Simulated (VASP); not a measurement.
# Y8Sc8NO23 (a cell with a defect) in VASP: single point with PBEsol

Aim: the single point of Y8Sc8NO23 (a cell with a defect) with PBEsol.

All numbers are computed with VASP 6.6.1; they aren't measurements. Logs are shortened: lines on timing, memory, paths and dates and some standing lists are left out, and cuts for length are marked.

**1. The cell of the first run**

The cell holds a defect, 40 atoms: a = 9.539 Å, b = 7.833 Å, c = 9.708 Å, α = 64.86°, β = 48.02°, γ = 67.12°.

**2. Single point, PBEsol, collinear spin, ferromagnetic start**

Contents of INCAR:

```
ALGO = Normal
EDIFF = 1E-6
ENCUT = 520
GGA = PS
ISIF = 2
ISMEAR = 0
ISPIN = 2
LASPH = T
LCHARG = F
LMAXMIX = 4
LORBIT = 11
LREAL = Auto
LWAVE = F
MAGMOM = 0 0 0 0.01 0 0 0 0 0 0 0 0 0 0 0 0 0.66 0 0 0 0 0 0 0.03 0.02 0 0 0 0.02 0.02 0.03 0.01 0.04 0.01 0 0 0 0 0.01 0
NBANDS = 190
NELM = 150
NUPDOWN = 1.0
PREC = Accurate
SIGMA = 0.01
```

Contents of KPOINTS:

```
Automatic mesh
0
Gamma
  1 1 1
  0.25 0.25 0.25
```

Contents of POSCAR:

```
Y8Sc8NO23
1.0
    0.0000000000      7.8699540572      5.3903952023
    5.6834706614      0.0000000000      5.3903952023
    5.6834706614      7.8699540572      0.0000000000
Y Sc N O
8 8 1 23
Direct
    0.3955880249      0.5830517162      0.3522404456
    0.8972023941      0.0814460890      0.8541002245
    0.0840559440      0.3959354874      0.1658009613
    0.5778691180      0.8932531075      0.6722752684
    0.4196263862      0.1018221881      0.3332349695
    0.9163921215      0.6049881877      0.8300996561
    0.1041142207      0.9192331130      0.1458119498
    0.6073465608      0.4244352515      0.6426341258
    0.2466504277      0.2514159652      0.7470197402
    0.7522966139      0.7494167790      0.2486546711
   -0.0001453113      0.0009012932      0.4991400108
    0.4999470385      0.4966284282      0.0021350281
    0.2479097480      0.7489142859      0.7496267974
    0.7506117281      0.2501616749      0.2499994926
    0.0011984213      0.5005688018      0.4974526718
    0.5022474663     -0.0046700075      0.0038074587
    0.4634039737      0.1651791132      0.7864502324
    0.9695795117      0.6612488697      0.2802005450
    0.4070169199      0.7772830910      0.0294539323
    0.9099474772      0.2834902720      0.5208648433
    0.2222522486      0.9634026273      0.8420506204
    0.7307454822      0.4637993018      0.3393635496
    0.2835336583      0.4046059099      0.2879723351
    0.7821881960      0.9086516103      0.7848303308
    0.4648927422      0.2272731361      0.4664589401
    0.9618798993      0.7269326251      0.9659089481
    0.1604936607      0.9695653366      0.5877013402
    0.6622822320      0.4681094201      0.0891609645
    0.3394399908      0.5314414489      0.9104727728
    0.8344111707      0.0305807918      0.4154342389
    0.2162597522      0.0922202319      0.2111087911
    0.7164468073      0.5915087198      0.7153981283
    0.0393278721      0.2690377292      0.0332756898
    0.5348981638      0.7722534192      0.5338018463
    0.0905175433      0.7188709064      0.4740396873
    0.5906553822      0.2121033197      0.9864806218
    0.2628742674      0.5395682670      0.6591695028
    0.7750709593      0.0339000605      0.1594238905
    0.0272619271      0.3391685702      0.7189884063
    0.5310665668      0.8351733794      0.2228021680
```

Potentials or basis: VASP PAW PBE potentials, release 64 (Y_sv, Sc_sv, N, O).

Started as:

```console
cat potpaw_PBE.64/Y_sv/POTCAR potpaw_PBE.64/Sc_sv/POTCAR potpaw_PBE.64/N/POTCAR potpaw_PBE.64/O/POTCAR > POTCAR
mpirun -np 1 vasp_std > vasp.out
```

OUTCAR:

```text
EDIFF = 1E-6
   ENCUT = 520
   GGA = PS
   ISIF = 2
   ISMEAR = 0
   ISPIN = 2
   LASPH = T
   LORBIT = 11
   LREAL = Auto
   NELM = 150
   NUPDOWN = 1.0
   PREC = Accurate

 ion  position               nearest neighbor table
   1  0.396  0.583  0.352-  40 2.20  37 2.24  35 2.25  28 2.30  23 2.51  25 2.52  19 2.79  22 2.89
                            12 3.15  14 3.18  15 3.25   9 3.25  16 3.40  10 3.47  13 3.76   6 3.76
   2  0.897  0.081  0.854-  39 2.20  36 2.24  38 2.25  27 2.30  26 2.50  24 2.53  21 2.80  20 2.87
                            13 3.15  11 3.18  16 3.25  10 3.26   9 3.41  15 3.47  12 3.76   5 3.76
   3  0.084  0.396  0.166-  29 2.21  31 2.23  33 2.23  18 2.31  22 2.50  20 2.51  23 2.87  26 2.87
                            15 3.16  10 3.16  11 3.26  14 3.26  12 3.44  13 3.44   7 3.75   8 3.75
   4  0.578  0.893  0.672-  30 2.23  32 2.23  34 2.23  17 2.35  21 2.52  19 2.53  24 2.85  25 2.87
                             9 3.19  16 3.19  12 3.26  13 3.26  11 3.48  14 3.49   8 3.69   7 3.73
   5  0.420  0.102  0.333-  27 2.22  25 2.23  23 2.23  40 2.30  36 2.45  38 2.52  34 2.84  31 2.91
                            16 3.15  10 3.16  12 3.25  14 3.26  13 3.44  11 3.46   9 3.72   2 3.76
   6  0.916  0.605  0.830-  28 2.22  24 2.23  26 2.24  39 2.30  37 2.45  35 2.52  32 2.83  33 2.91
                             9 3.16  15 3.16  13 3.26  11 3.26  12 3.44  14 3.47  16 3.72   1 3.76
   7  0.104  0.919  0.146-  18 2.23  19 2.25  21 2.25  30 2.33  33 2.48  31 2.48  35 2.83  38 2.83
                            11 3.16  14 3.16  16 3.28   9 3.28  15 3.45  10 3.45   4 3.73   3 3.75
   8  0.607  0.424  0.643-  20 2.24  22 2.24  17 2.27  29 2.30  34 2.47  32 2.47  36 2.95  37 2.96
                            12 3.16  13 3.16  15 3.23  10 3.23   9 3.54  16 3.54   4 3.69   3 3.75
   9  0.247  0.251  0.747-  37 2.08  25 2.08  21 2.09  39 2.10  33 2.10  17 2.15   6 3.16   4 3.19
[... 25 lines left out ...]
  27  0.160  0.970  0.588-  11 2.11  13 2.12   5 2.22   2 2.30
  28  0.662  0.468  0.089-  14 2.11  12 2.12   6 2.22   1 2.30
  29  0.339  0.531  0.910-  12 2.12  13 2.12   3 2.21   8 2.30
  30  0.834  0.031  0.415-  11 2.12  14 2.12   4 2.23   7 2.33
  31  0.216  0.092  0.211-  11 2.08  16 2.10   3 2.23   7 2.48   5 2.91
  32  0.716  0.592  0.715-  12 2.08  15 2.11   4 2.23   8 2.47   6 2.83
  33  0.039  0.269  0.033-  14 2.08   9 2.10   3 2.23   7 2.48   6 2.91
  34  0.535  0.772  0.534-  13 2.08  10 2.11   4 2.23   8 2.47   5 2.84
  35  0.091  0.719  0.474-  15 2.06  11 2.09   1 2.25   6 2.52   7 2.83
  36  0.591  0.212  0.986-  16 2.07  12 2.09   2 2.24   5 2.45   8 2.95
  37  0.263  0.540  0.659-   9 2.08  13 2.09   1 2.24   6 2.45   8 2.96
  38  0.775  0.034  0.159-  10 2.06  14 2.09   2 2.25   5 2.52   7 2.83
  39  0.027  0.339  0.719-   9 2.10  15 2.11   2 2.20   6 2.30
  40  0.531  0.835  0.223-  16 2.10  10 2.10   1 2.20   5 2.30

  LATTYP: Found a face centered orthorhombic cell.
 ALAT       =    10.7807904046
 B/A-ratio  =     1.0543699391
 C/A-ratio  =     1.4599957446

  Lattice vectors:

 A1 = (   5.6834706614,   7.8699540572,   0.0000000000)
 A2 = (   0.0000000000,   7.8699540572,   5.3903952023)
 A3 = (   5.6834706614,   0.0000000000,   5.3903952023)

Analysis of symmetry for initial positions (statically):
=====================================================================
 Subroutine PRICEL returns:
 Original cell was already a primitive cell.

 Routine SETGRP: Setting up the symmetry group for a
 face centered orthorhombic supercell.

 Subroutine GETGRP returns: Found  1 space group operations
 (whereof  1 operations were pure point group operations)
 out of a pool of  8 trial point group operations.

The static configuration has the point symmetry C_1 .

Analysis of symmetry for dynamics (positions and initial velocities):
=====================================================================
 Subroutine PRICEL returns:
 Original cell was already a primitive cell.

 Routine SETGRP: Setting up the symmetry group for a
 face centered orthorhombic supercell.

 Subroutine GETGRP returns: Found  1 space group operations
 (whereof  1 operations were pure point group operations)
 out of a pool of  8 trial point group operations.

The dynamic configuration has the point symmetry C_1 .

Analysis of structural, dynamic, and magnetic symmetry:
=====================================================================
 Subroutine PRICEL returns:
 Original cell was already a primitive cell.

 Routine SETGRP: Setting up the symmetry group for a
 face centered orthorhombic supercell.

 Subroutine GETGRP returns: Found  1 space group operations
[... 142 lines left out ...]
   total plane-waves  NPLWV = 311040
   dimension x,y,z NGX =    72 NGY =   60 NGZ =   72
   dimension x,y,z NGXF=   144 NGYF=  120 NGZF=  144
   ions per type =               8   8   1  23
   NGX,Y,Z   is equivalent  to a cutoff of  12.55, 12.73, 12.33 a.u.
   NGXF,Y,Z  is equivalent  to a cutoff of  25.10, 25.47, 24.66 a.u.
 SYSTEM =  unknown system
   PREC   = accura    normal or accurate (medium, high low for compatibility)
   ISTART =      0    job   : 0-new  1-cont  2-samecut
   ICHARG =      2    charge: 1-file 2-atom 10-const
   ISPIN  =      2    spin polarized calculation?
   LNONCOLLINEAR =      F non collinear calculations
   LSORBIT =      F    spin-orbit coupling
   LASPH  =      T    aspherical Exc in radial PAW
   ENCUT  =  520.0 eV  38.22 Ry    6.18 a.u.  17.74 14.56 18.05*2*pi/ulx,y,z
   NELM   =    150;   NELMIN=  2; NELMDL= -5     # of ELM steps
   EDIFF  = 0.1E-05   stopping-criterion for ELM
   LREAL  =      T    real-space projection
   EDIFFG = 0.1E-04   stopping-criterion for IOM
   NSW    =      0    number of steps for IOM
[... 5 lines left out ...]
   TEBEG  =    0.0;   TEEND  =   0.0 temperature during run
   PSTRESS=    0.0 pullay stress
   NELECT =     319.0000    total number of electrons
   NUPDOWN=       1.0000    fix difference up-down
   EMIN   =  10.00;   EMAX   =-10.00  energy-range for DOS
   EFERMI =   0.00;   METHOD = LEGACY
   ISMEAR =     0;   SIGMA  =   0.01  broadening in eV -4-tet -1-fermi 0-gaus
   EFERMI_NEDOS =   21; number of points for ismear=-14 and -15
   IALGO  =     38    algorithm
   IMIX   =      4    mixing-type and parameters
     AMIX     =   0.40;   BMIX     =  1.00
     AMIX_MAG =   1.60;   BMIX_MAG =  1.00
  volume/ion in A,a.u.               =      12.06        81.35
  Fermi-wavevector in a.u.,A,eV,Ry     =   1.426460  2.695618 27.684972  2.034788
  Thomas-Fermi vector in A             =   2.546735
   LORBIT       =     11    0 simple, 1 ext, 2 COOP (PROOUT), +10 PAW based schemes
   GGA     = PS    functional components
   LHFCALC =     F    Hartree Fock is set to
   AEXX    =    0.0000 exact exchange contribution
   IVDW    =     0    specifies the selected vdW correction
   LEPSILON=     F    determine dielectric tensor
   LRPA    =     F    only Hartree local field effects (RPA)
 spin polarized calculation
 Gauss-broadening in eV      SIGMA  =   0.01
  energy-cutoff  :      520.00
  volume of cell :      482.21
 maximum number of plane-waves:     12994
 NGX is ok and might be reduce to    70
   NGX = 35   NGY = 29   NGZ = 37

 number of electron     318.9999998 magnetization       1.0000021

 Free energy of the ion-electron system (eV)
  ---------------------------------------------------
  ext. energy  EPLUGINS =         0.00000000
  ---------------------------------------------------
  free energy    TOTEN  =      -374.81909431 eV

  energy without entropy =     -374.81909431  energy(sigma->0) =     -374.81909431

 E-fermi :   3.2721     XC(G=0): -11.5276

 val. band max:        3.1354714392   @ k =  -0.0000  -0.2500  -0.0000
 cond. band min:       3.8434473347   @ k =  -0.0000  -0.2500  -0.0000
 fundamental gap:      0.7079758955
 Fermi energy:         3.0770164807

 spin component 1

 k-point     1 :       0.2500    0.2500    0.2500
  band No.  band energies     occupation
      1     -43.8553      1.00000
      2     -43.8531      1.00000
      3     -43.8415      1.00000
      4     -43.8380      1.00000
      5     -43.8149      1.00000
      6     -43.8123      1.00000
[... 685 lines left out ...]
    170       8.0018      0.00000
    171       8.0331      0.00000
 Fermi energy:         3.2720693077

 spin component 2

 k-point     1 :       0.2500    0.2500    0.2500
  band No.  band energies     occupation
      1     -43.8539      1.00000
      2     -43.8518      1.00000
      3     -43.8414      1.00000
      4     -43.8380      1.00000
      5     -43.8152      1.00000
      6     -43.8125      1.00000
[... 685 lines left out ...]
    170       8.0081      0.00000
    171       8.0390      0.00000
 [bands above 171 left out]

------------------------ aborting loop because EDIFF is reached ----------------------------------------

  FORCE on cell =-STRESS in cart. coord.  units (eV):
  Direction    XX          YY          ZZ          XY          YZ          ZX
  --------------------------------------------------------------------------------------
  -------------------------------------------------------------------------------------
  Total        3.6666052      6.2512806      4.6836209     -0.0245422      0.0257214      2.1875358
  in kB       12.1825529     20.7703184     15.5616591     -0.0815430      0.0854611      7.2682413
  external PRESSURE =      16.1715101 kB  Pullay stress =       0.0000000 kB

 VOLUME and BASIS-vectors are now :
 -----------------------------------------------------------------------------
  energy-cutoff  :      520.00
  volume of cell :      482.21
      direct lattice vectors                 reciprocal lattice vectors
     0.000000000  7.869954057  5.390395202    -0.087974414  0.063532772  0.092757577
     5.683470661  0.000000000  5.390395202     0.087974414 -0.063532772  0.092757577
     5.683470661  7.869954057  0.000000000     0.087974414  0.063532772 -0.092757577

 POSITION                                       TOTAL-FORCE (eV/Angst)
 -----------------------------------------------------------------------------------
      5.31571      5.88538      5.27525         0.037587     -0.004441     -0.015411
      5.31715     13.78267      5.27530         0.024973      0.004234     -0.001434
      3.19261      1.96636      2.58734         0.017245     -0.009277      0.022975
      8.89763      9.83858      7.92993         0.020195      0.001435      0.031219
      2.47263      5.92498      2.81081        -0.024465      0.016665     -0.033373
      8.15628     13.74481      8.20084        -0.031165     -0.010812     -0.025432
[... 32 lines left out ...]
      6.01400      5.87296      1.97521         0.042975     -0.022559     -0.051349
      6.01297      5.93291      7.36457         0.060464     -0.007012     -0.038896
 -----------------------------------------------------------------------------------
    total drift:                                0.006146     -0.009112     -0.002693

  FREE ENERGIE OF THE ION-ELECTRON SYSTEM (eV)
  ---------------------------------------------------
  free  energy   TOTEN  =      -374.8190943093 eV

  energy  without entropy=     -374.8190943093  energy(sigma->0) =     -374.81909431

 total charge

# of ion       s       p       d       f       tot
--------------------------------------------------
    1        2.177   6.468   1.026   0.142   9.813
    2        2.177   6.467   1.024   0.141   9.810
    3        2.178   6.469   1.030   0.143   9.820
    4        2.179   6.460   1.038   0.137   9.813
    5        2.178   6.472   1.033   0.143   9.827
    6        2.178   6.472   1.032   0.143   9.826
[... 32 lines left out ...]
   39        1.557   3.499   0.000   0.000   5.056
   40        1.557   3.499   0.000   0.000   5.056
--------------------------------------------------
tot         72.289 184.827  17.185   1.124 275.425

 magnetization (x)

# of ion       s       p       d       f       tot
--------------------------------------------------
    1       -0.000  -0.000  -0.000   0.000  -0.000
    2       -0.000  -0.000  -0.000   0.000  -0.000
    3       -0.000  -0.000  -0.002   0.000  -0.002
    4        0.001   0.016   0.006   0.004   0.027
    5        0.000   0.001   0.000   0.000   0.002
    6        0.000   0.001   0.000   0.000   0.002
[... 32 lines left out ...]
   39        0.000   0.006   0.000   0.000   0.006
   40        0.000   0.005   0.000   0.000   0.005
--------------------------------------------------
tot          0.019   0.692  -0.002   0.008   0.718
```

It took 31 min on 1 thread of Intel Xeon 6975P-C (Granite Rapids), shared host; peak memory 1.2 GiB.

What came out:

* Free energy: -374.8191 eV
* Pressure: 1.6 GPa
* Largest force: 0.112 eV/Å
* Net moment: 1.00 μB per cell
* Site moments: Y -0.00, +0.03, +0.00, +0.01 (each value once); Sc -0.00, +0.00 (each value once); N +0.50; O +0.00, +0.01, +0.02, +0.03 (each value once) μB
* Valence electrons inside the program's atomic spheres: Y 9.81, 9.82, 9.83, 9.78, 9.86 (each value once); Sc 9.68, 9.66, 9.64, 9.65 (each value once); N 3.64; O 5.05, 5.04, 5.06 (each value once)

Forces in eV/Å, atoms in the order of the input:
```
Y    0.038 -0.004 -0.015
Y    0.025  0.004 -0.001
Y    0.017 -0.009  0.023
Y    0.020  0.001  0.031
Y   -0.024  0.017 -0.033
Y   -0.031 -0.011 -0.025
Y   -0.030 -0.006 -0.006
Y   -0.025  0.003  0.020
Sc  -0.014  0.046  0.038
Sc  -0.010 -0.014 -0.004
Sc   0.029 -0.031 -0.022
Sc  -0.022 -0.010  0.014
Sc  -0.018  0.009 -0.003
Sc   0.006  0.041  0.002
Sc   0.007  0.026 -0.010
Sc  -0.046 -0.063  0.048
N   -0.038  0.014  0.032
O   -0.046  0.009  0.047
O    0.063 -0.057 -0.060
O    0.034 -0.077 -0.061
O    0.069  0.049 -0.074
O    0.045  0.066 -0.066
O    0.017 -0.023  0.023
O    0.012  0.029  0.018
O    0.023 -0.013 -0.003
O    0.026  0.015  0.016
O   -0.018  0.014  0.034
O   -0.018 -0.007  0.022
O    0.032 -0.005 -0.026
O    0.005 -0.012 -0.017
O   -0.030  0.049 -0.025
O   -0.030  0.001 -0.029
O   -0.008 -0.041 -0.032
O   -0.027 -0.003 -0.004
O   -0.034  0.073  0.062
O   -0.025  0.084  0.047
O   -0.036 -0.071  0.064
O   -0.040 -0.064  0.068
O    0.043 -0.023 -0.051
O    0.060 -0.007 -0.039
```

Caveat: the k points lie up to 0.90 Å⁻¹ apart; the PAW data sets were made with another functional, which shifts forces and pressure a little; the total moment is fixed, so each spin has its own Fermi level.
